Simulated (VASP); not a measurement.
# CsLaO3 (Pm-3m) in VASP: notebook

CsLaO3 is run at these levels: BLYP, LDA, PBEsol; tasks: single point.

All numbers are computed with VASP 6.6.1; they aren't measurements. Logs are shortened: lines on timing, memory, paths and dates and some standing lists are left out, and cuts for length are marked.

**1. The cell of the first run**

It takes space group Pm-3m (No. 221, cubic). Conventional cell: a = 4.765 Å, b = 4.765 Å, c = 4.765 Å, α = 90.00°, β = 90.00°, γ = 90.00°. Within 4.4 Å of Cs (site symmetry m-3m) lie 12 O at 3.37 Å and 8 La at 4.13 Å. La (site symmetry m-3m) has 6 O at 2.38 Å within 3.1 Å. O (site symmetry 4/mmm) has 2 La at 2.38 Å within 3.1 Å.

**2. Single point, BLYP**

INCAR

```
PREC     = Accurate       # precision mode
ENCUT    = 520            # plane-wave cutoff, eV
EDIFF    = 1E-7           # SCF threshold, eV
ISMEAR   = -1             # smearing method
SIGMA    = 0.1            # smearing width, eV
LREAL    = F              # projectors in reciprocal space
LASPH    = T              # aspherical terms in the spheres
NELM     = 60             # most SCF steps
ALGO     = Normal         # electronic algorithm
ISIF     = 2              # what is computed and relaxed
LWAVE    = F              # write WAVECAR
LCHARG   = T              # write CHGCAR
GGA      = B5             # functional
ALDAX    = 1.0          
AGGAX    = 1.0          
AGGAC    = 1.0          
ALDAC    = 0.0          
LELF     = T              # ELF
LVHAR    = T            
NBANDS   = 27             # bands
```

KPOINTS

```
regular mesh
0
Gamma
  5 5 5
```

POSCAR

```
CsLaO3
1.0
    4.7653500000      0.0000000000      0.0000000000
    0.0000000000      4.7653500000      0.0000000000
    0.0000000000      0.0000000000      4.7653500000
Cs La O
1 1 3
Direct
    0.0000000000      0.0000000000      0.0000000000
    0.5000000000      0.5000000000      0.5000000000
    0.5000000000      0.5000000000      0.0000000000
    0.5000000000      0.0000000000      0.5000000000
    0.0000000000      0.5000000000      0.5000000000
```

Potentials or basis: VASP PAW PBE potentials, release 64 (Cs_sv, La, O).

Launch:

```console
> cat potpaw_PBE.64/Cs_sv/POTCAR potpaw_PBE.64/La/POTCAR potpaw_PBE.64/O/POTCAR > POTCAR
> mpirun -np 1 vasp_std > vasp.out
```

OUTCAR:

```text
PREC = Accurate
   ENCUT = 520
   EDIFF = 1E-7
   ISMEAR = -1
   LREAL = F
   LASPH = T
   NELM = 60
   ISIF = 2
   GGA = B5

 ion  position               nearest neighbor table
   1  0.000  0.000  0.000-
   2  0.500  0.500  0.500-   3 2.38   4 2.38   5 2.38   3 2.38   4 2.38   5 2.38
   3  0.500  0.500  0.000-   2 2.38   2 2.38
   4  0.500  0.000  0.500-   2 2.38   2 2.38
   5  0.000  0.500  0.500-   2 2.38   2 2.38

  LATTYP: Found a simple cubic cell.
 ALAT       =     4.7653500000

  Lattice vectors:

 A1 = (   4.7653500000,   0.0000000000,   0.0000000000)
 A2 = (   0.0000000000,   4.7653500000,   0.0000000000)
 A3 = (   0.0000000000,   0.0000000000,   4.7653500000)

Analysis of symmetry for initial positions (statically):
=====================================================================
 Subroutine PRICEL returns:
 Original cell was already a primitive cell.

 Routine SETGRP: Setting up the symmetry group for a
 simple cubic supercell.

 Subroutine GETGRP returns: Found 48 space group operations
 (whereof 48 operations were pure point group operations)
 out of a pool of 48 trial point group operations.

The static configuration has the point symmetry O_h .

Analysis of symmetry for dynamics (positions and initial velocities):
=====================================================================
 Subroutine PRICEL returns:
 Original cell was already a primitive cell.

 Routine SETGRP: Setting up the symmetry group for a
 simple cubic supercell.

 Subroutine GETGRP returns: Found 48 space group operations
 (whereof 48 operations were pure point group operations)
 out of a pool of 48 trial point group operations.

The dynamic configuration has the point symmetry O_h .

 Subroutine INISYM returns: Found 48 space group operations
 (whereof 48 operations are pure point group operations),
 and found     1 'primitive' translations

----------------------------------------------------------------------------------------

                                     Primitive cell

  volume of cell :     108.2142

  direct lattice vectors                    reciprocal lattice vectors
     4.765350000  0.000000000  0.000000000     0.209848175  0.000000000  0.000000000
     0.000000000  4.765350000  0.000000000     0.000000000  0.209848175  0.000000000
     0.000000000  0.000000000  4.765350000     0.000000000  0.000000000  0.209848175

  length of vectors
     4.765350000  4.765350000  4.765350000     0.209848175  0.209848175  0.209848175
[... 72 lines left out ...]
   EDIFF  = 0.1E-06   stopping-criterion for ELM
   LREAL  =      F    real-space projection
   EDIFFG = 0.1E-05   stopping-criterion for IOM
   NSW    =      0    number of steps for IOM
   IBRION =     -1    ionic relax: 0-MD 1-quasi-New 2-CG
   NFREE  =      0    steps in history (QN), initial steepest desc. (CG)
   ISIF   =      2    stress and relaxation
   ISYM   =      2    0-nonsym 1-usesym 2-fastsym
   POTIM  = 0.5000    time-step for ionic-motion
   TEBEG  =    0.0;   TEEND  =   0.0 temperature during run
   PSTRESS=    0.0 pullay stress
   NELECT =      38.0000    total number of electrons
   NUPDOWN=      -1.0000    fix difference up-down
   EMIN   =  10.00;   EMAX   =-10.00  energy-range for DOS
   EFERMI =   0.00;   METHOD = LEGACY
   ISMEAR =    -1;   SIGMA  =   0.10  broadening in eV -4-tet -1-fermi 0-gaus
   EFERMI_NEDOS =   21; number of points for ismear=-14 and -15
   IALGO  =     38    algorithm
   IMIX   =      4    mixing-type and parameters
     AMIX     =   0.40;   BMIX     =  1.00
     AMIX_MAG =   1.60;   BMIX_MAG =  1.00
  volume/ion in A,a.u.               =      21.64       146.05
  Fermi-wavevector in a.u.,A,eV,Ry     =   1.154980  2.182596 18.149891  1.333979
  Thomas-Fermi vector in A             =   2.291612
   LORBIT       =      0    0 simple, 1 ext, 2 COOP (PROOUT), +10 PAW based schemes
   GGA     = B5    functional components
   LHFCALC =     F    Hartree Fock is set to
   AEXX    =    0.0000 exact exchange contribution
   IVDW    =     0    specifies the selected vdW correction
   LEPSILON=     F    determine dielectric tensor
   LRPA    =     F    only Hartree local field effects (RPA)
 non-spin polarized calculation
  energy-cutoff  :      520.00
  volume of cell :      108.21
 maximum number of plane-waves:      2945
 NGX is ok and might be reduce to    36
   NGX = 17   NGY = 17   NGZ = 17

 number of electron      37.9999980 magnetization

 Free energy of the ion-electron system (eV)
  ---------------------------------------------------
  ext. energy  EPLUGINS =         0.00000000
  ---------------------------------------------------
  free energy    TOTEN  =       -28.42640145 eV

  energy without entropy =      -28.17611533  energy(sigma->0) =      -28.30125839

 E-fermi :   1.4859     XC(G=0):  -8.6800

 val. band max:        1.3405669385   @ k =   0.2000   0.2000   0.0000
 cond. band min:       1.5185231055   @ k =   0.4000   0.4000   0.4000
 fundamental gap:      0.1779561670
 Fermi energy:         1.4858543488

 k-point     1 :       0.0000    0.0000    0.0000
  band No.  band energies     occupation
      1     -27.6711      2.00000
      2     -17.4147      2.00000
      3     -13.7808      2.00000
      4     -13.7808      2.00000
      5     -13.5688      2.00000
      6     -11.7077      2.00000
[... 289 lines left out ...]
     26       7.1483      0.00000
     27       7.1556      0.00000

------------------------ aborting loop because EDIFF is reached ----------------------------------------

  FORCE on cell =-STRESS in cart. coord.  units (eV):
  Direction    XX          YY          ZZ          XY          YZ          ZX
  --------------------------------------------------------------------------------------
  -------------------------------------------------------------------------------------
  Total        0.3129134      0.3129134      0.3129134      0.0000000     -0.0000000      0.0000000
  in kB        4.6328719      4.6328719      4.6328719      0.0000000     -0.0000000      0.0000000
  external PRESSURE =       4.6328719 kB  Pullay stress =       0.0000000 kB

 VOLUME and BASIS-vectors are now :
 -----------------------------------------------------------------------------
  energy-cutoff  :      520.00
  volume of cell :      108.21
      direct lattice vectors                 reciprocal lattice vectors
     4.765350000  0.000000000  0.000000000     0.209848175  0.000000000  0.000000000
     0.000000000  4.765350000  0.000000000     0.000000000  0.209848175  0.000000000
     0.000000000  0.000000000  4.765350000     0.000000000  0.000000000  0.209848175

 POSITION                                       TOTAL-FORCE (eV/Angst)
 -----------------------------------------------------------------------------------
      0.00000      0.00000      0.00000         0.000000      0.000000      0.000000
      2.38267      2.38267      2.38267         0.000000      0.000000      0.000000
      2.38267      2.38267      0.00000         0.000000      0.000000      0.000000
      2.38267      0.00000      2.38267         0.000000      0.000000      0.000000
      0.00000      2.38267      2.38267         0.000000      0.000000      0.000000
 -----------------------------------------------------------------------------------
    total drift:                                0.000000      0.000000      0.000000

  FREE ENERGIE OF THE ION-ELECTRON SYSTEM (eV)
  ---------------------------------------------------
  free  energy   TOTEN  =       -28.4264014497 eV

  energy  without entropy=      -28.1761153306  energy(sigma->0) =      -28.30125839
```

OSZICAR:

```text
N       E                     dE             d eps       ncg     rms          rms(c)
DAV:   1     0.440149062971E+03    0.44015E+03   -0.16274E+04   548   0.180E+03
[... 12 lines left out ...]
DAV:  14    -0.284264294354E+02   -0.16067E-04   -0.88396E-05  1016   0.540E-02    0.756E-02
DAV:  15    -0.284264120512E+02    0.17384E-04   -0.79873E-05   851   0.644E-02    0.417E-02
DAV:  16    -0.284264081293E+02    0.39219E-05   -0.77683E-06   976   0.228E-02    0.292E-02
DAV:  17    -0.284264044867E+02    0.36426E-05   -0.52963E-06   925   0.180E-02    0.197E-02
DAV:  18    -0.284264023715E+02    0.21152E-05   -0.41749E-06   989   0.184E-02    0.103E-02
DAV:  19    -0.284264014013E+02    0.97018E-06   -0.50388E-06   965   0.205E-02    0.133E-03
DAV:  20    -0.284264014497E+02   -0.48400E-07   -0.68246E-07  1000   0.503E-03
   1 F= -.28426401E+02 E0= -.28301258E+02  d E =-.250286E+00
```

stdout:

```text
POSCAR found type information on POSCAR CsLaO
 POSCAR found :  3 types and       5 ions
 scaLAPACK will be used
 -----------------------------------------------------------------------------
|                                                                             |
|                                                                             |
|     You enforced a specific xc type in the INCAR file but a different       |
|     I HOPE YOU KNOW WHAT YOU ARE DOING!                                     |
|                                                                             |
 -----------------------------------------------------------------------------

 LDA part: xc-table for (Slater(with rela. corr.)+VWN5), standard interpolation
 POSCAR, INCAR and KPOINTS ok, starting setup
 FFT: planning ... GRIDC
 FFT: planning ... GRID_SOFT
 FFT: planning ... GRID
 WAVECAR not read
 entering main loop
```

Run time: 2.4 min. Hardware: 1 thread of Intel Xeon 6975P-C, shared host; peak memory 0.22 GiB.

Results:

| Item | Value |
| --- | --- |
| Free energy | -28.4264 eV |
| Pressure | 0.5 GPa |
| Band gap on the k mesh | zero (band 19 reaches 1.69 eV, above the bottom of band 20 at 1.27 eV) |

Levels at points of the mesh, in eV from the Fermi level:
```csv
k point,band 14,band 15,band 16,band 17,band 18,band 19,band 20,band 21,band 22,band 23
"(0.00, 0.00, 0.00)",-0.46,-0.33,-0.33,-0.33,0.21,0.21,0.21,5.59,5.78,5.78
```

Caveat: the PAW data sets were made with another functional, which shifts forces and pressure a little; spin-orbit coupling is left out, which moves the levels of the heavy elements.

**3. Single point, LDA**

INCAR

```
SYSTEM = CsLaO3
PREC = Accurate
ENCUT = 520
EDIFF = 1E-7
ISMEAR = -1
SIGMA = 0.1
LREAL = .FALSE.
LASPH = .TRUE.
NELM = 100
ALGO = Normal
ISIF = 2
LWAVE = .FALSE.
LCHARG = .FALSE.
NBANDS = 27
```

KPOINTS

```
regular mesh
0
G
  5 5 5
  0 0 0
```

POSCAR is that of step 2.

Potentials or basis: VASP PAW LDA potentials, release 64 (Cs_sv, La, O).

Launch:

```console
> cat potpaw_LDA.64/Cs_sv/POTCAR potpaw_LDA.64/La/POTCAR potpaw_LDA.64/O/POTCAR > POTCAR
> mpirun -np 1 vasp_std > vasp.out
```

Wall time 52 s (1 thread of Intel Xeon 6975P-C, shared host); peak memory 0.19 GiB.

It converged, with:

| Property | Result |
| --- | --- |
| Free energy | -32.4924 eV |
| Pressure | -7.4 GPa |
| Band gap on the k mesh | zero (band 19 reaches 1.11 eV, above the bottom of band 20 at 0.69 eV) |

Levels at points of the mesh, in eV from the Fermi level:
| k point | band 14 | band 15 | band 16 | band 17 | band 18 | band 19 | band 20 | band 21 | band 22 | band 23 |
| --- | --- | --- | --- | --- | --- | --- | --- | --- | --- | --- |
| (0.00, 0.00, 0.00) | -0.47 | -0.34 | -0.34 | -0.34 | 0.21 | 0.21 | 0.21 | 5.40 | 5.53 | 5.53 |

Caveat: spin-orbit coupling is left out, which moves the levels of the heavy elements.

**4. Single point, PBEsol**

INCAR

```
SYSTEM = CsLaO3
PREC     = Accurate       ! precision mode
ENCUT    = 520            ! plane-wave cutoff, eV
EDIFF    = 1E-6           ! SCF threshold, eV
ISMEAR   = -1             ! smearing method
SIGMA    = 0.1            ! smearing width, eV
LREAL    = .False.        ! projectors in reciprocal space
LASPH    = .True.         ! aspherical terms in the spheres
NELM     = 100            ! most SCF steps
ALGO     = Normal         ! electronic algorithm
ISIF     = 2              ! what is computed and relaxed
LWAVE    = .False.        ! write WAVECAR
LCHARG   = .True.         ! write CHGCAR
GGA      = PS             ! functional
LELF     = .True.         ! ELF
LVHAR    = .True.       
NBANDS   = 27             ! bands
```

KPOINTS

```
Automatic mesh
0
Gamma
  5 5 5
  0 0 0
```

POSCAR is that of step 3.

Potentials or basis: VASP PAW PBE potentials, release 64 (Cs_sv, La, O).

Launch:

```console
> cat potpaw_PBE.64/Cs_sv/POTCAR potpaw_PBE.64/La/POTCAR potpaw_PBE.64/O/POTCAR > POTCAR
> mpirun -np 1 vasp_std > vasp.out
```

Run time: 60 s. Hardware: 1 thread of Intel Xeon 6975P-C, shared host; peak memory 0.22 GiB.

Results (log left out):

- Free energy: -30.8249 eV
- Pressure: -5.2 GPa
- Band gap on the k mesh: zero (band 19 reaches 1.27 eV, above the bottom of band 20 at 0.84 eV)

Levels at points of the mesh, in eV from the Fermi level:
```csv
k point,band 15,band 16,band 17,band 18,band 19,band 20,band 21,band 22
"(0.00, 0.00, 0.00)",-0.34,-0.34,-0.34,0.21,0.21,0.21,5.49,5.56
```

Caveat: the PAW data sets were made with another functional, which shifts forces and pressure a little; spin-orbit coupling is left out, which moves the levels of the heavy elements.

**5. Summary**

```csv
level,potentials or basis,gap on the mesh (eV),pressure (GPa)
BLYP,"VASP PAW PBE potentials, release 64 (Cs_sv, La, O)",none,0.5
LDA,"VASP PAW LDA potentials, release 64 (Cs_sv, La, O)",none,-7.4
PBEsol,"VASP PAW PBE potentials, release 64 (Cs_sv, La, O)",none,-5.2
```

Alike in all rows: task single point; no spin polarisation; cell as given; k mesh 5 × 5 × 5; cutoff (eV) 520; smearing fermi-dirac 0.1 eV.

Caveats: spin-orbit coupling is left out, which moves the levels of the heavy elements; the PAW data sets were made with another functional, which shifts forces and pressure a little (some runs).

Total energies depend on the potentials used, so only differences within one code and one set of settings carry meaning.
